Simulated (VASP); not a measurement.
# TiAs (P6_3/mmc) in VASP: notebook, part 2 of 2

VASP 6.6.1.

### 3 Single point, r2SCAN (equal strain along all axes, cell held: +1.5 %)

Contents of POSCAR:

```
TiAs
1.0
    3.7256369494      0.0000000000      0.0000000000
   -1.8628184747      3.2264962434      0.0000000000
    0.0000000000      0.0000000000      6.1308767858
Ti As
2 2
Direct
    0.0000000000      0.0000000000      0.5000000000
    0.0000000000      0.0000000000      0.0000000000
    0.6666666667      0.3333333333      0.7500000000
    0.3333333333      0.6666666667      0.2500000000
```

Contents of INCAR.step1:

```
  PREC = Accurate
  ENCUT = 520
  ISMEAR = 0
  SIGMA = 0.1
  LREAL = F
  LASPH = T
  NELM = 100
  NBANDS = 25
  GGA = PE
  ALGO = Normal
  EDIFF = 1E-4
  LWAVE = T
  LCHARG = F
```

Contents of INCAR.step2:

```
  PREC = Accurate
  ENCUT = 520
  EDIFF = 1E-6
  ISMEAR = 0
  SIGMA = 0.1
  LREAL = F
  LASPH = T
  NELM = 100
  ALGO = Normal
  ISIF = 2
  LWAVE = F
  LCHARG = T
  METAGGA = R2SCAN
  LMIXTAU = T
  LELF = T
  LVHAR = T
  NBANDS = 25
  ISTART = 1
```

Contents of KPOINTS:

```
regular mesh
0
Gamma
  18 18 10
```

Potentials or basis: VASP PAW PBE potentials, release 64 (Ti_sv, As).

Started as:

```sh
cat potpaw_PBE.64/Ti_sv/POTCAR potpaw_PBE.64/As/POTCAR > POTCAR
cp INCAR.step1 INCAR
mpirun -np 1 vasp_std > vasp.out
cp INCAR.step2 INCAR
mpirun -np 1 vasp_std > vasp.out
```

OUTCAR:

```text
PREC = Accurate
   ENCUT = 520
   EDIFF = 1E-6
   ISMEAR = 0
   LREAL = F
   LASPH = T
   NELM = 100
   ISIF = 2
   METAGGA = R2SCAN
   ISTART = 1

 ion  position               nearest neighbor table
   1  0.000  0.000  0.500-   3 2.64   4 2.64   4 2.64   3 2.64   3 2.64   4 2.64
   2  0.000  0.000  0.000-   3 2.64   4 2.64   4 2.64   3 2.64   3 2.64   4 2.64
   3  0.667  0.333  0.750-   1 2.64   2 2.64   1 2.64   2 2.64   1 2.64   2 2.64
   4  0.333  0.667  0.250-   1 2.64   2 2.64   1 2.64   2 2.64   1 2.64   2 2.64

  LATTYP: Found a hexagonal cell.
 ALAT       =     3.7256369494
 C/A-ratio  =     1.6455915778

  Lattice vectors:

 A1 = (   3.7256369494,   0.0000000000,   0.0000000000)
 A2 = (  -1.8628184747,   3.2264962434,   0.0000000000)
 A3 = (   0.0000000000,   0.0000000000,   6.1308767858)

Analysis of symmetry for initial positions (statically):
=====================================================================
 Subroutine PRICEL returns:
 Original cell was already a primitive cell.

 Routine SETGRP: Setting up the symmetry group for a
 hexagonal supercell.

 Subroutine GETGRP returns: Found 24 space group operations
 (whereof 12 operations were pure point group operations)
 out of a pool of 24 trial point group operations.

The static configuration has the point symmetry D_3d.
 The point group associated with its full space group is D_6h.

Analysis of symmetry for dynamics (positions and initial velocities):
=====================================================================
 Subroutine PRICEL returns:
 Original cell was already a primitive cell.

 Routine SETGRP: Setting up the symmetry group for a
 hexagonal supercell.

 Subroutine GETGRP returns: Found 24 space group operations
 (whereof 12 operations were pure point group operations)
 out of a pool of 24 trial point group operations.

The dynamic configuration has the point symmetry D_3d.
 The point group associated with its full space group is D_6h.

 Subroutine INISYM returns: Found 24 space group operations
 (whereof 12 operations are pure point group operations),
 and found     1 'primitive' translations

----------------------------------------------------------------------------------------

                                     Primitive cell

  volume of cell :      73.6978

  direct lattice vectors                    reciprocal lattice vectors
     3.725636949  0.000000000  0.000000000     0.268410479  0.154966863  0.000000000
    -1.862818475  3.226496243  0.000000000     0.000000000  0.309933725  0.000000000
     0.000000000  0.000000000  6.130876786     0.000000000  0.000000000  0.163108807

  length of vectors
     3.725636949  3.725636949  6.130876786     0.309933725  0.309933725  0.163108807

  position of ions in fractional coordinates (direct lattice)
     0.000000000  0.000000000  0.500000000
     0.000000000  0.000000000  0.000000000
     0.666666667  0.333333333  0.750000000
     0.333333333  0.666666667  0.250000000

  ion indices of the primitive-cell ions
   primitive index   ion index
[... 24 lines left out ...]
     0.000000000  0.000000000  0.000000000

 Subroutine IBZKPT returns following result:
 ===========================================

 Found    222 irreducible k-points:

 Following reciprocal coordinates:
            Coordinates               Weight
  0.000000  0.000000  0.000000      1.000000
  0.055556  0.000000  0.000000      6.000000
  0.111111  0.000000  0.000000      6.000000
  0.166667 -0.000000  0.000000      6.000000
  0.222222  0.000000  0.000000      6.000000
  0.277778 -0.000000  0.000000      6.000000
[... 16 lines left out ...]
  0.333333  0.111111  0.000000     12.000000
  0.388889  0.111111  0.000000     12.000000
 [... further k-points ...]
   k-points           NKPTS =    222   k-points in BZ     NKDIM =    222   number of bands    NBANDS=     25
   number of dos      NEDOS =    301   number of ions     NIONS =      4
   total plane-waves  NPLWV =  37632
   dimension x,y,z NGX =    28 NGY =   28 NGZ =   48
   dimension x,y,z NGXF=    56 NGYF=   56 NGZF=   96
   ions per type =               2   2
   NGX,Y,Z   is equivalent  to a cutoff of  12.49, 12.49, 13.02 a.u.
   NGXF,Y,Z  is equivalent  to a cutoff of  24.99, 24.99, 26.03 a.u.
 SYSTEM =  unknown system
   PREC   = accura    normal or accurate (medium, high low for compatibility)
   ISTART =      1    job   : 0-new  1-cont  2-samecut
   ICHARG =      0    charge: 1-file 2-atom 10-const
   ISPIN  =      1    spin polarized calculation?
   LNONCOLLINEAR =      F non collinear calculations
   LSORBIT =      F    spin-orbit coupling
   LASPH  =      T    aspherical Exc in radial PAW
   ENCUT  =  520.0 eV  38.22 Ry    6.18 a.u.   6.93  6.93 11.40*2*pi/ulx,y,z
   NELM   =    100;   NELMIN=  2; NELMDL=  0     # of ELM steps
   EDIFF  = 0.1E-05   stopping-criterion for ELM
   LREAL  =      F    real-space projection
   EDIFFG = 0.1E-04   stopping-criterion for IOM
   NSW    =      0    number of steps for IOM
   IBRION =     -1    ionic relax: 0-MD 1-quasi-New 2-CG
   NFREE  =      0    steps in history (QN), initial steepest desc. (CG)
   ISIF   =      2    stress and relaxation
   ISYM   =      2    0-nonsym 1-usesym 2-fastsym
   POTIM  = 0.5000    time-step for ionic-motion
   TEBEG  =    0.0;   TEEND  =   0.0 temperature during run
   PSTRESS=    0.0 pullay stress
   NELECT =      34.0000    total number of electrons
   NUPDOWN=      -1.0000    fix difference up-down
   EMIN   =  10.00;   EMAX   =-10.00  energy-range for DOS
   EFERMI =   0.00;   METHOD = LEGACY
   ISMEAR =     0;   SIGMA  =   0.10  broadening in eV -4-tet -1-fermi 0-gaus
   EFERMI_NEDOS =   21; number of points for ismear=-14 and -15
   IALGO  =     38    algorithm
   IMIX   =      4    mixing-type and parameters
     AMIX     =   0.40;   BMIX     =  1.00
     AMIX_MAG =   1.60;   BMIX_MAG =  1.00
  volume/ion in A,a.u.               =      18.42       124.33
  Fermi-wavevector in a.u.,A,eV,Ry     =   1.264978  2.390462 21.771633  1.600170
  Thomas-Fermi vector in A             =   2.398255
   LORBIT       =      0    0 simple, 1 ext, 2 COOP (PROOUT), +10 PAW based schemes
   METAGGA = R2SCAN    functional components
   LHFCALC =     F    Hartree Fock is set to
   AEXX    =    0.0000 exact exchange contribution
   IVDW    =     0    specifies the selected vdW correction
   LEPSILON=     F    determine dielectric tensor
   LRPA    =     F    only Hartree local field effects (RPA)
 non-spin polarized calculation
 Gauss-broadening in eV      SIGMA  =   0.10
  energy-cutoff  :      520.00
  volume of cell :       73.70
 maximum number of plane-waves:      2012
 NGX is ok and might be reduce to    28
   NGX = 13   NGY = 13   NGZ = 23

 number of electron      34.0000015 magnetization

 Free energy of the ion-electron system (eV)
  ---------------------------------------------------
  ext. energy  EPLUGINS =         0.00000000
  ---------------------------------------------------
  free energy    TOTEN  =       -59.51753959 eV

  energy without entropy =      -59.49948911  energy(sigma->0) =      -59.50851435

 E-fermi :   7.3186     XC(G=0): -11.5106

 val. band max:        7.3158952626   @ k =   0.2778   0.2222   0.4000
 cond. band min:       7.3187599061   @ k =   0.1111   0.0000   0.2000
 fundamental gap:      0.0028646435
 Fermi energy:         7.3186069877

 k-point     1 :       0.0000    0.0000    0.0000
  band No.  band energies     occupation
      1     -52.6754      2.00000
      2     -52.6520      2.00000
      3     -27.9382      2.00000
      4     -27.9381      2.00000
      5     -27.9123      2.00000
      6     -27.9123      2.00000
[... 661 lines left out ...]
     24      10.1520      0.00000
     25      11.1856      0.00000

 [... further k-points ...]

------------------------ aborting loop because EDIFF is reached ----------------------------------------

  FORCE on cell =-STRESS in cart. coord.  units (eV):
  Direction    XX          YY          ZZ          XY          YZ          ZX
  --------------------------------------------------------------------------------------
  -------------------------------------------------------------------------------------
  Total       -2.0919009     -2.0919009     -2.5071419      0.0000000      0.0000000      0.0000000
  in kB      -45.4775853    -45.4775853    -54.5048583      0.0000000      0.0000000      0.0000000
  external PRESSURE =     -48.4866763 kB  Pullay stress =       0.0000000 kB

 VOLUME and BASIS-vectors are now :
 -----------------------------------------------------------------------------
  energy-cutoff  :      520.00
  volume of cell :       73.70
      direct lattice vectors                 reciprocal lattice vectors
     3.725636949  0.000000000  0.000000000     0.268410479  0.154966863  0.000000000
    -1.862818475  3.226496243  0.000000000     0.000000000  0.309933725  0.000000000
     0.000000000  0.000000000  6.130876786     0.000000000  0.000000000  0.163108807

 POSITION                                       TOTAL-FORCE (eV/Angst)
 -----------------------------------------------------------------------------------
      0.00000      0.00000      3.06544        -0.000000      0.000000     -0.000000
      0.00000      0.00000      0.00000        -0.000000      0.000000     -0.000000
      1.86282      1.07550      4.59816         0.000000     -0.000000      0.000000
     -0.00000      2.15100      1.53272        -0.000000      0.000000     -0.000000
 -----------------------------------------------------------------------------------
    total drift:                               -0.000000      0.000000      0.000000

  FREE ENERGIE OF THE ION-ELECTRON SYSTEM (eV)
  ---------------------------------------------------
  free  energy   TOTEN  =       -59.5175395904 eV

  energy  without entropy=      -59.4994891057  energy(sigma->0) =      -59.50851435
```

It took 15 min on 1 thread of AMD EPYC 9R45 (Zen 5), shared host; peak memory 0.44 GiB.

Results:

```yaml
Free_energy: -59.5175 eV
Pressure: -4.8 GPa
Band_gap_on_the_k_mesh: zero (bands 17 and 18 overlap by 0.79 eV)
```

Stress tensor (GPa, compression positive):
```
-4.55  0.00  0.00
 0.00 -4.55  0.00
 0.00  0.00 -5.45
```

Caveat: the cell differs from its parent crystal (equal strain along all axes, cell held: +1.5 %); the cell stands under tension; the PAW data sets were made with another functional, which shifts forces and pressure a little.
